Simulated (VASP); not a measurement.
# Na4SeS (P4/mmm) in VASP: notebook

The runs below take Na4SeS through single point, with PBEsol+D3(BJ).

All numbers are computed with VASP 6.6.1; they aren't measurements. Logs are shortened: lines on timing, memory, paths and dates and some standing lists are left out, and cuts for length are marked.

### 1 The cell of the first run

It takes space group P4/mmm (No. 123, tetragonal). The conventional cell has a = 4.693 Å, b = 4.693 Å, c = 6.651 Å, α = 90.00°, β = 90.00°, γ = 90.00°. Na (site symmetry 2mm) has 2 S at 2.85 Å and 2 Se at 2.90 Å and 6 Na at 3.24 to 3.41 Å within 3.8 Å. Se (site symmetry 4/mmm) has 8 Na at 2.90 Å within 3.8 Å. Within 3.8 Å of S (site symmetry 4/mmm) lie 8 Na at 2.85 Å.

### 2 Single point, PBEsol+D3(BJ)

Contents of INCAR:

```
SYSTEM = Na4SeS
  ALGO = Normal
  EDIFF = 1E-6
  ENCUT = 520
  GGA = PS
  ISIF = 2
  ISMEAR = 0
  IVDW = 12
  LASPH = .TRUE.
  LCHARG = .FALSE.
  LREAL = .FALSE.
  LWAVE = .FALSE.
  NBANDS = 29
  NELM = 80
  PREC = Accurate
  SIGMA = 0.01
```

Contents of KPOINTS:

```
k-points
0
G
  2 2 1
  0 0 0
```

Contents of POSCAR:

```
Na4SeS
1.0
    4.6925330000      0.0000000000      0.0000000000
    0.0000000000      4.6925330000      0.0000000000
    0.0000000000      0.0000000000      6.6505070000
Na Se S
4 1 1
Direct
    0.5000000000      0.0000000000      0.7565800000
    0.0000000000      0.5000000000      0.2434200000
    0.5000000000      0.0000000000      0.2434200000
    0.0000000000      0.5000000000      0.7565800000
    0.5000000000      0.5000000000      0.5000000000
    0.0000000000      0.0000000000      0.0000000000
```

Potentials or basis: VASP PAW PBE potentials, release 64 (Na_pv, Se, S).

Command:

```console
cat potpaw_PBE.64/Na_pv/POTCAR potpaw_PBE.64/Se/POTCAR potpaw_PBE.64/S/POTCAR > POTCAR
mpirun -np 1 vasp_std > vasp.out
```

OUTCAR:

```text
SYSTEM = Na4SeS
   EDIFF = 1E-6
   ENCUT = 520
   GGA = PS
   ISIF = 2
   ISMEAR = 0
   IVDW = 12
   LASPH = .TRUE.
   LREAL = .FALSE.
   NELM = 80
   PREC = Accurate
 IVDW          = 12

 ion  position               nearest neighbor table
   1  0.500  0.000  0.757-
   2  0.000  0.500  0.243-
   3  0.500  0.000  0.243-
   4  0.000  0.500  0.757-
   5  0.500  0.500  0.500-
   6  0.000  0.000  0.000-

  LATTYP: Found a simple tetragonal cell.
 ALAT       =     4.6925330000
 C/A-ratio  =     1.4172531126

  Lattice vectors:

 A1 = (   4.6925330000,   0.0000000000,   0.0000000000)
 A2 = (   0.0000000000,   4.6925330000,   0.0000000000)
 A3 = (   0.0000000000,   0.0000000000,   6.6505070000)

Analysis of symmetry for initial positions (statically):
=====================================================================
 Subroutine PRICEL returns:
 Original cell was already a primitive cell.

 Routine SETGRP: Setting up the symmetry group for a
 simple tetragonal supercell.

 Subroutine GETGRP returns: Found 16 space group operations
 (whereof 16 operations were pure point group operations)
 out of a pool of 16 trial point group operations.

The static configuration has the point symmetry D_4h.

Analysis of symmetry for dynamics (positions and initial velocities):
=====================================================================
 Subroutine PRICEL returns:
 Original cell was already a primitive cell.

 Routine SETGRP: Setting up the symmetry group for a
 simple tetragonal supercell.

 Subroutine GETGRP returns: Found 16 space group operations
 (whereof 16 operations were pure point group operations)
 out of a pool of 16 trial point group operations.

The dynamic configuration has the point symmetry D_4h.

 Subroutine INISYM returns: Found 16 space group operations
 (whereof 16 operations are pure point group operations),
 and found     1 'primitive' translations

----------------------------------------------------------------------------------------

                                     Primitive cell

  volume of cell :     146.4433

  direct lattice vectors                    reciprocal lattice vectors
     4.692533000  0.000000000  0.000000000     0.213104522  0.000000000  0.000000000
     0.000000000  4.692533000  0.000000000     0.000000000  0.213104522  0.000000000
     0.000000000  0.000000000  6.650507000     0.000000000  0.000000000  0.150364476

[... 70 lines left out ...]
   LREAL  =      F    real-space projection
   EDIFFG = 0.1E-04   stopping-criterion for IOM
   NSW    =      0    number of steps for IOM
   IBRION =     -1    ionic relax: 0-MD 1-quasi-New 2-CG
   NFREE  =      0    steps in history (QN), initial steepest desc. (CG)
   ISIF   =      2    stress and relaxation
   ISYM   =      2    0-nonsym 1-usesym 2-fastsym
   POTIM  = 0.5000    time-step for ionic-motion
   TEBEG  =    0.0;   TEEND  =   0.0 temperature during run
   PSTRESS=    0.0 pullay stress
   NELECT =      40.0000    total number of electrons
   NUPDOWN=      -1.0000    fix difference up-down
   EMIN   =  10.00;   EMAX   =-10.00  energy-range for DOS
   EFERMI =   0.00;   METHOD = LEGACY
   ISMEAR =     0;   SIGMA  =   0.01  broadening in eV -4-tet -1-fermi 0-gaus
   EFERMI_NEDOS =   21; number of points for ismear=-14 and -15
   IALGO  =     38    algorithm
   IMIX   =      4    mixing-type and parameters
     AMIX     =   0.40;   BMIX     =  1.00
     AMIX_MAG =   1.60;   BMIX_MAG =  1.00
  volume/ion in A,a.u.               =      24.41       164.71
  Fermi-wavevector in a.u.,A,eV,Ry     =   1.062197  2.007261 15.350939  1.128262
  Thomas-Fermi vector in A             =   2.197639
   LORBIT       =      0    0 simple, 1 ext, 2 COOP (PROOUT), +10 PAW based schemes
   GGA     = PS    functional components
   LHFCALC =     F    Hartree Fock is set to
   AEXX    =    0.0000 exact exchange contribution
   IVDW    =    12    specifies the selected vdW correction
   LEPSILON=     F    determine dielectric tensor
   LRPA    =     F    only Hartree local field effects (RPA)
 non-spin polarized calculation
 Gauss-broadening in eV      SIGMA  =   0.01
  energy-cutoff  :      520.00
  volume of cell :      146.44
 maximum number of plane-waves:      3953
 NGX is ok and might be reduce to    36
   NGX = 17   NGY = 17   NGZ = 25

 number of electron      40.0000067 magnetization

 Free energy of the ion-electron system (eV)
  ---------------------------------------------------
  ext. energy  EPLUGINS =         0.00000000
  ---------------------------------------------------
  free energy    TOTEN  =       -19.77296974 eV

  energy without entropy =      -19.77296974  energy(sigma->0) =      -19.77296974

 E-fermi :   0.2146     XC(G=0):  -7.8652

 val. band max:        0.1594049619   @ k =   0.0000   0.0000   0.0000
 cond. band min:       2.2861537964   @ k =   0.0000   0.0000   0.0000
 fundamental gap:      2.1267488345
 Fermi energy:         0.2145629151

 k-point     1 :       0.0000    0.0000    0.0000
  band No.  band energies     occupation
      1     -22.2147      2.00000
      2     -22.1927      2.00000
      3     -22.1927      2.00000
      4     -22.1912      2.00000
      5     -22.1826      2.00000
      6     -22.1826      2.00000
[... 85 lines left out ...]
     28       9.7059      0.00000
     29       9.7093      0.00000

------------------------ aborting loop because EDIFF is reached ----------------------------------------

 Edisp (eV)   -1.40196

 E8    (eV) :    -0.9503

  FORCE on cell =-STRESS in cart. coord.  units (eV):
  Direction    XX          YY          ZZ          XY          YZ          ZX
  --------------------------------------------------------------------------------------
  -------------------------------------------------------------------------------------
  Total      -1.13327    -1.13327    -0.87181     0.00000     0.00000     0.00000
  in kB     -12.39865   -12.39865    -9.53813     0.00000     0.00000     0.00000
  external pressure =      -11.45 kB  Pullay stress =        0.00 kB

 VOLUME and BASIS-vectors are now :
 -----------------------------------------------------------------------------
  energy-cutoff  :      520.00
  volume of cell :      146.44
      direct lattice vectors                 reciprocal lattice vectors
     4.692533000  0.000000000  0.000000000     0.213104522  0.000000000  0.000000000
     0.000000000  4.692533000  0.000000000     0.000000000  0.213104522  0.000000000
     0.000000000  0.000000000  6.650507000     0.000000000  0.000000000  0.150364476

 POSITION                                       TOTAL-FORCE (eV/Angst)
 -----------------------------------------------------------------------------------
      2.34627      0.00000      5.03164        -0.000000     -0.000000     -0.000922
      0.00000      2.34627      1.61887         0.000000      0.000000      0.000922
      2.34627      0.00000      1.61887        -0.000000     -0.000000      0.000922
      0.00000      2.34627      5.03164        -0.000000      0.000000     -0.000922
      2.34627      2.34627      3.32525        -0.000000      0.000000      0.000000
      0.00000      0.00000      0.00000        -0.000000      0.000000      0.000000
 -----------------------------------------------------------------------------------
    total drift:                                0.000000     -0.000000      0.000000

  FREE ENERGIE OF THE ION-ELECTRON SYSTEM (eV)
  ---------------------------------------------------
  free  energy   TOTEN  =       -21.1749301341 eV

  energy  without entropy=      -21.1749301341  energy(sigma->0) =      -21.17493013
```

OSZICAR:

```text
N       E                     dE             d eps       ncg     rms          rms(c)
DAV:   1     0.351973137016E+03    0.35197E+03   -0.20005E+04   174   0.140E+03
DAV:   2     0.142918250624E+02   -0.33768E+03   -0.32755E+03   174   0.386E+02
DAV:   3    -0.200918383716E+02   -0.34384E+02   -0.34096E+02   212   0.128E+02
DAV:   4    -0.212602693980E+02   -0.11684E+01   -0.11646E+01   199   0.229E+01
DAV:   5    -0.212876339629E+02   -0.27365E-01   -0.27356E-01   223   0.370E+00    0.456E+00
DAV:   6    -0.198961064267E+02    0.13915E+01   -0.19447E+00   218   0.656E+00    0.287E+00
DAV:   7    -0.197593139921E+02    0.13679E+00   -0.45548E-01   213   0.266E+00    0.207E+00
DAV:   8    -0.197749152111E+02   -0.15601E-01   -0.56682E-02   194   0.145E+00    0.116E+00
DAV:   9    -0.197706478787E+02    0.42673E-02   -0.51718E-03   199   0.428E-01    0.634E-01
DAV:  10    -0.197725639789E+02   -0.19161E-02   -0.50689E-03   199   0.267E-01    0.751E-02
DAV:  11    -0.197727449310E+02   -0.18095E-03   -0.44325E-04   207   0.790E-02    0.799E-02
DAV:  12    -0.197729691735E+02   -0.22424E-03   -0.49372E-04   194   0.844E-02    0.645E-02
DAV:  13    -0.197729585173E+02    0.10656E-04   -0.56028E-05   212   0.383E-02    0.250E-02
DAV:  14    -0.197729694530E+02   -0.10936E-04   -0.23158E-05   180   0.218E-02    0.591E-03
DAV:  15    -0.197729697390E+02   -0.28598E-06   -0.20519E-06   164   0.670E-03
   1 F= -.21174930E+02 E0= -.21174930E+02  d E =-.172751E-15
```

It took 33 s on 1 thread of Intel Xeon 8259CL, shared host; peak memory 0.24 GiB.

Results:

```
Free energy                : -21.1749 eV
Pressure                   : -1.1 GPa
Band gap on the k mesh     : 2.13 eV
Dispersion energy per atom : -0.234 eV
```

Stress tensor (GPa, compression positive):
```
-1.24  0.00  0.00
 0.00 -1.24  0.00
 0.00  0.00 -0.95
```

Caveat: the k points lie up to 0.94 Å⁻¹ apart; the PAW data sets were made with another functional, which shifts forces and pressure a little.

### 3 Single point, PBEsol+D3(BJ)

Contents of INCAR:

```
SYSTEM = Na4SeS
PREC = Accurate
ENCUT = 520
EDIFF = 1E-7
ISMEAR = 0
SIGMA = 0.01
LREAL = .False.
LASPH = .True.
NELM = 60
ALGO = Normal
ISIF = 2
LWAVE = .False.
LCHARG = .False.
GGA = PS
IVDW = 12
NBANDS = 29
```

Contents of KPOINTS:

```
regular mesh
0
Gamma
  2 2 2
  0 0 0
```

POSCAR is that of step 2.

Potentials or basis: VASP PAW PBE potentials, release 64 (Na_pv, Se, S).

Command:

```console
cat potpaw_PBE.64/Na_pv/POTCAR potpaw_PBE.64/Se/POTCAR potpaw_PBE.64/S/POTCAR > POTCAR
mpirun -np 1 vasp_std > vasp.out
```

OUTCAR:

```text
SYSTEM = Na4SeS
   PREC = Accurate
   ENCUT = 520
   EDIFF = 1E-7
   ISMEAR = 0
   LREAL = .False.
   LASPH = .True.
   NELM = 60
   ISIF = 2
   GGA = PS
   IVDW = 12
 IVDW          = 12

 ion  position               nearest neighbor table
   1  0.500  0.000  0.757-
   2  0.000  0.500  0.243-
   3  0.500  0.000  0.243-
   4  0.000  0.500  0.757-
   5  0.500  0.500  0.500-
   6  0.000  0.000  0.000-

  LATTYP: Found a simple tetragonal cell.
 ALAT       =     4.6925330000
 C/A-ratio  =     1.4172531126

  Lattice vectors:

 A1 = (   4.6925330000,   0.0000000000,   0.0000000000)
 A2 = (   0.0000000000,   4.6925330000,   0.0000000000)
 A3 = (   0.0000000000,   0.0000000000,   6.6505070000)

Analysis of symmetry for initial positions (statically):
=====================================================================
 Subroutine PRICEL returns:
 Original cell was already a primitive cell.

 Routine SETGRP: Setting up the symmetry group for a
 simple tetragonal supercell.

 Subroutine GETGRP returns: Found 16 space group operations
 (whereof 16 operations were pure point group operations)
 out of a pool of 16 trial point group operations.

The static configuration has the point symmetry D_4h.

Analysis of symmetry for dynamics (positions and initial velocities):
=====================================================================
 Subroutine PRICEL returns:
 Original cell was already a primitive cell.

 Routine SETGRP: Setting up the symmetry group for a
 simple tetragonal supercell.

 Subroutine GETGRP returns: Found 16 space group operations
 (whereof 16 operations were pure point group operations)
 out of a pool of 16 trial point group operations.

The dynamic configuration has the point symmetry D_4h.

 Subroutine INISYM returns: Found 16 space group operations
 (whereof 16 operations are pure point group operations),
[... 104 lines left out ...]
     AMIX     =   0.40;   BMIX     =  1.00
     AMIX_MAG =   1.60;   BMIX_MAG =  1.00
  volume/ion in A,a.u.               =      24.41       164.71
  Fermi-wavevector in a.u.,A,eV,Ry     =   1.062197  2.007261 15.350939  1.128262
  Thomas-Fermi vector in A             =   2.197639
   LORBIT       =      0    0 simple, 1 ext, 2 COOP (PROOUT), +10 PAW based schemes
   GGA     = PS    functional components
   LHFCALC =     F    Hartree Fock is set to
   AEXX    =    0.0000 exact exchange contribution
   IVDW    =    12    specifies the selected vdW correction
   LEPSILON=     F    determine dielectric tensor
   LRPA    =     F    only Hartree local field effects (RPA)
 non-spin polarized calculation
 Gauss-broadening in eV      SIGMA  =   0.01
  energy-cutoff  :      520.00
  volume of cell :      146.44
 maximum number of plane-waves:      3992
 NGX is ok and might be reduce to    36
   NGX = 17   NGY = 17   NGZ = 25

 number of electron      40.0000067 magnetization

 Free energy of the ion-electron system (eV)
  ---------------------------------------------------
  ext. energy  EPLUGINS =         0.00000000
  ---------------------------------------------------
  free energy    TOTEN  =       -19.87167691 eV

  energy without entropy =      -19.87167691  energy(sigma->0) =      -19.87167691

 E-fermi :   0.2038     XC(G=0):  -7.8914

 val. band max:        0.1325660435   @ k =   0.0000   0.0000   0.0000
 cond. band min:       2.2458776351   @ k =   0.0000   0.0000   0.0000
 fundamental gap:      2.1133115915
 Fermi energy:         0.2038222672

 k-point     1 :       0.0000    0.0000    0.0000
  band No.  band energies     occupation
      1     -22.2213      2.00000
      2     -22.2011      2.00000
      3     -22.2011      2.00000
      4     -22.1978      2.00000
      5     -22.1910      2.00000
      6     -22.1910      2.00000
[... 181 lines left out ...]
     28       7.2792      0.00000
     29      10.1612      0.00000

------------------------ aborting loop because EDIFF is reached ----------------------------------------

 Edisp (eV)   -1.40196

 E8    (eV) :    -0.9503

  FORCE on cell =-STRESS in cart. coord.  units (eV):
  Direction    XX          YY          ZZ          XY          YZ          ZX
  --------------------------------------------------------------------------------------
  -------------------------------------------------------------------------------------
  Total      -0.77805    -0.77805    -1.93946     0.00000     0.00000    -0.00000
  in kB      -8.51234    -8.51234   -21.21883     0.00000     0.00000    -0.00000
  external pressure =      -12.75 kB  Pullay stress =        0.00 kB

 VOLUME and BASIS-vectors are now :
 -----------------------------------------------------------------------------
  energy-cutoff  :      520.00
  volume of cell :      146.44
      direct lattice vectors                 reciprocal lattice vectors
     4.692533000  0.000000000  0.000000000     0.213104522  0.000000000  0.000000000
     0.000000000  4.692533000  0.000000000     0.000000000  0.213104522  0.000000000
     0.000000000  0.000000000  6.650507000     0.000000000  0.000000000  0.150364476

 POSITION                                       TOTAL-FORCE (eV/Angst)
 -----------------------------------------------------------------------------------
      2.34627      0.00000      5.03164        -0.000000     -0.000000      0.013357
      0.00000      2.34627      1.61887         0.000000      0.000000     -0.013357
      2.34627      0.00000      1.61887         0.000000     -0.000000     -0.013357
      0.00000      2.34627      5.03164         0.000000      0.000000      0.013357
      2.34627      2.34627      3.32525        -0.000000     -0.000000      0.000000
      0.00000      0.00000      0.00000        -0.000000     -0.000000      0.000000
 -----------------------------------------------------------------------------------
    total drift:                                0.000000     -0.000000      0.000000

  FREE ENERGIE OF THE ION-ELECTRON SYSTEM (eV)
  ---------------------------------------------------
  free  energy   TOTEN  =       -21.2736373063 eV

  energy  without entropy=      -21.2736373063  energy(sigma->0) =      -21.27363731
```

OSZICAR:

```text
N       E                     dE             d eps       ncg     rms          rms(c)
DAV:   1     0.355455100884E+03    0.35546E+03   -0.19763E+04   348   0.140E+03
DAV:   2     0.156130710223E+02   -0.33984E+03   -0.32979E+03   348   0.385E+02
DAV:   3    -0.198598809438E+02   -0.35473E+02   -0.35079E+02   416   0.129E+02
DAV:   4    -0.213219409647E+02   -0.14621E+01   -0.14577E+01   383   0.245E+01
DAV:   5    -0.213566007498E+02   -0.34660E-01   -0.34652E-01   459   0.396E+00    0.453E+00
DAV:   6    -0.199960035526E+02    0.13606E+01   -0.20383E+00   436   0.651E+00    0.288E+00
DAV:   7    -0.198643766947E+02    0.13163E+00   -0.45542E-01   434   0.263E+00    0.202E+00
DAV:   8    -0.198732622736E+02   -0.88856E-02   -0.51753E-02   393   0.137E+00    0.101E+00
DAV:   9    -0.198700177391E+02    0.32445E-02   -0.48969E-03   433   0.387E-01    0.518E-01
DAV:  10    -0.198714934745E+02   -0.14757E-02   -0.36225E-03   411   0.227E-01    0.655E-02
DAV:  11    -0.198715698471E+02   -0.76373E-04   -0.28287E-04   404   0.644E-02    0.569E-02
DAV:  12    -0.198716886105E+02   -0.11876E-03   -0.36380E-04   403   0.665E-02    0.535E-02
DAV:  13    -0.198716750743E+02    0.13536E-04   -0.25306E-05   399   0.252E-02    0.254E-02
DAV:  14    -0.198716768461E+02   -0.17717E-05   -0.78156E-06   398   0.148E-02    0.628E-03
DAV:  15    -0.198716769112E+02   -0.65131E-07   -0.98143E-07   366   0.470E-03
   1 F= -.21273637E+02 E0= -.21273637E+02  d E =-.125396E-24
```

stdout:

```text
POSCAR found type information on POSCAR NaSeS
 POSCAR found :  3 types and       6 ions
 scaLAPACK will be used
 -----------------------------------------------------------------------------
|                                                                             |
|                                                                             |
|     You enforced a specific xc type in the INCAR file but a different       |
|     I HOPE YOU KNOW WHAT YOU ARE DOING!                                     |
|                                                                             |
 -----------------------------------------------------------------------------

 LDA part: xc-table for (Slater+PW92), standard interpolation
 POSCAR, INCAR and KPOINTS ok, starting setup
 FFT: planning ... GRIDC
 FFT: planning ... GRID_SOFT
 FFT: planning ... GRID
 WAVECAR not read
 entering main loop
```

Wall time 48 s (1 thread of Intel Xeon 8259CL, shared host); peak memory 0.24 GiB.

Results:

| Item | Value |
| --- | --- |
| Free energy | -21.2736 eV |
| Pressure | -1.3 GPa |
| Largest force | 0.013 eV/Å |
| Band gap on the k mesh | 2.11 eV |
| Dispersion energy per atom | -0.234 eV |

Forces in eV/Å, atoms in the order of the input:
```
Na   0.000  0.000  0.013
Na   0.000  0.000 -0.013
Na   0.000  0.000 -0.013
Na   0.000  0.000  0.013
Se   0.000  0.000  0.000
S    0.000  0.000  0.000
```

Stress tensor (GPa, compression positive):
```
-0.85  0.00  0.00
 0.00 -0.85  0.00
 0.00  0.00 -2.12
```

Caveat: the k points lie up to 0.67 Å⁻¹ apart; the PAW data sets were made with another functional, which shifts forces and pressure a little.

[end of part 1 of 2]
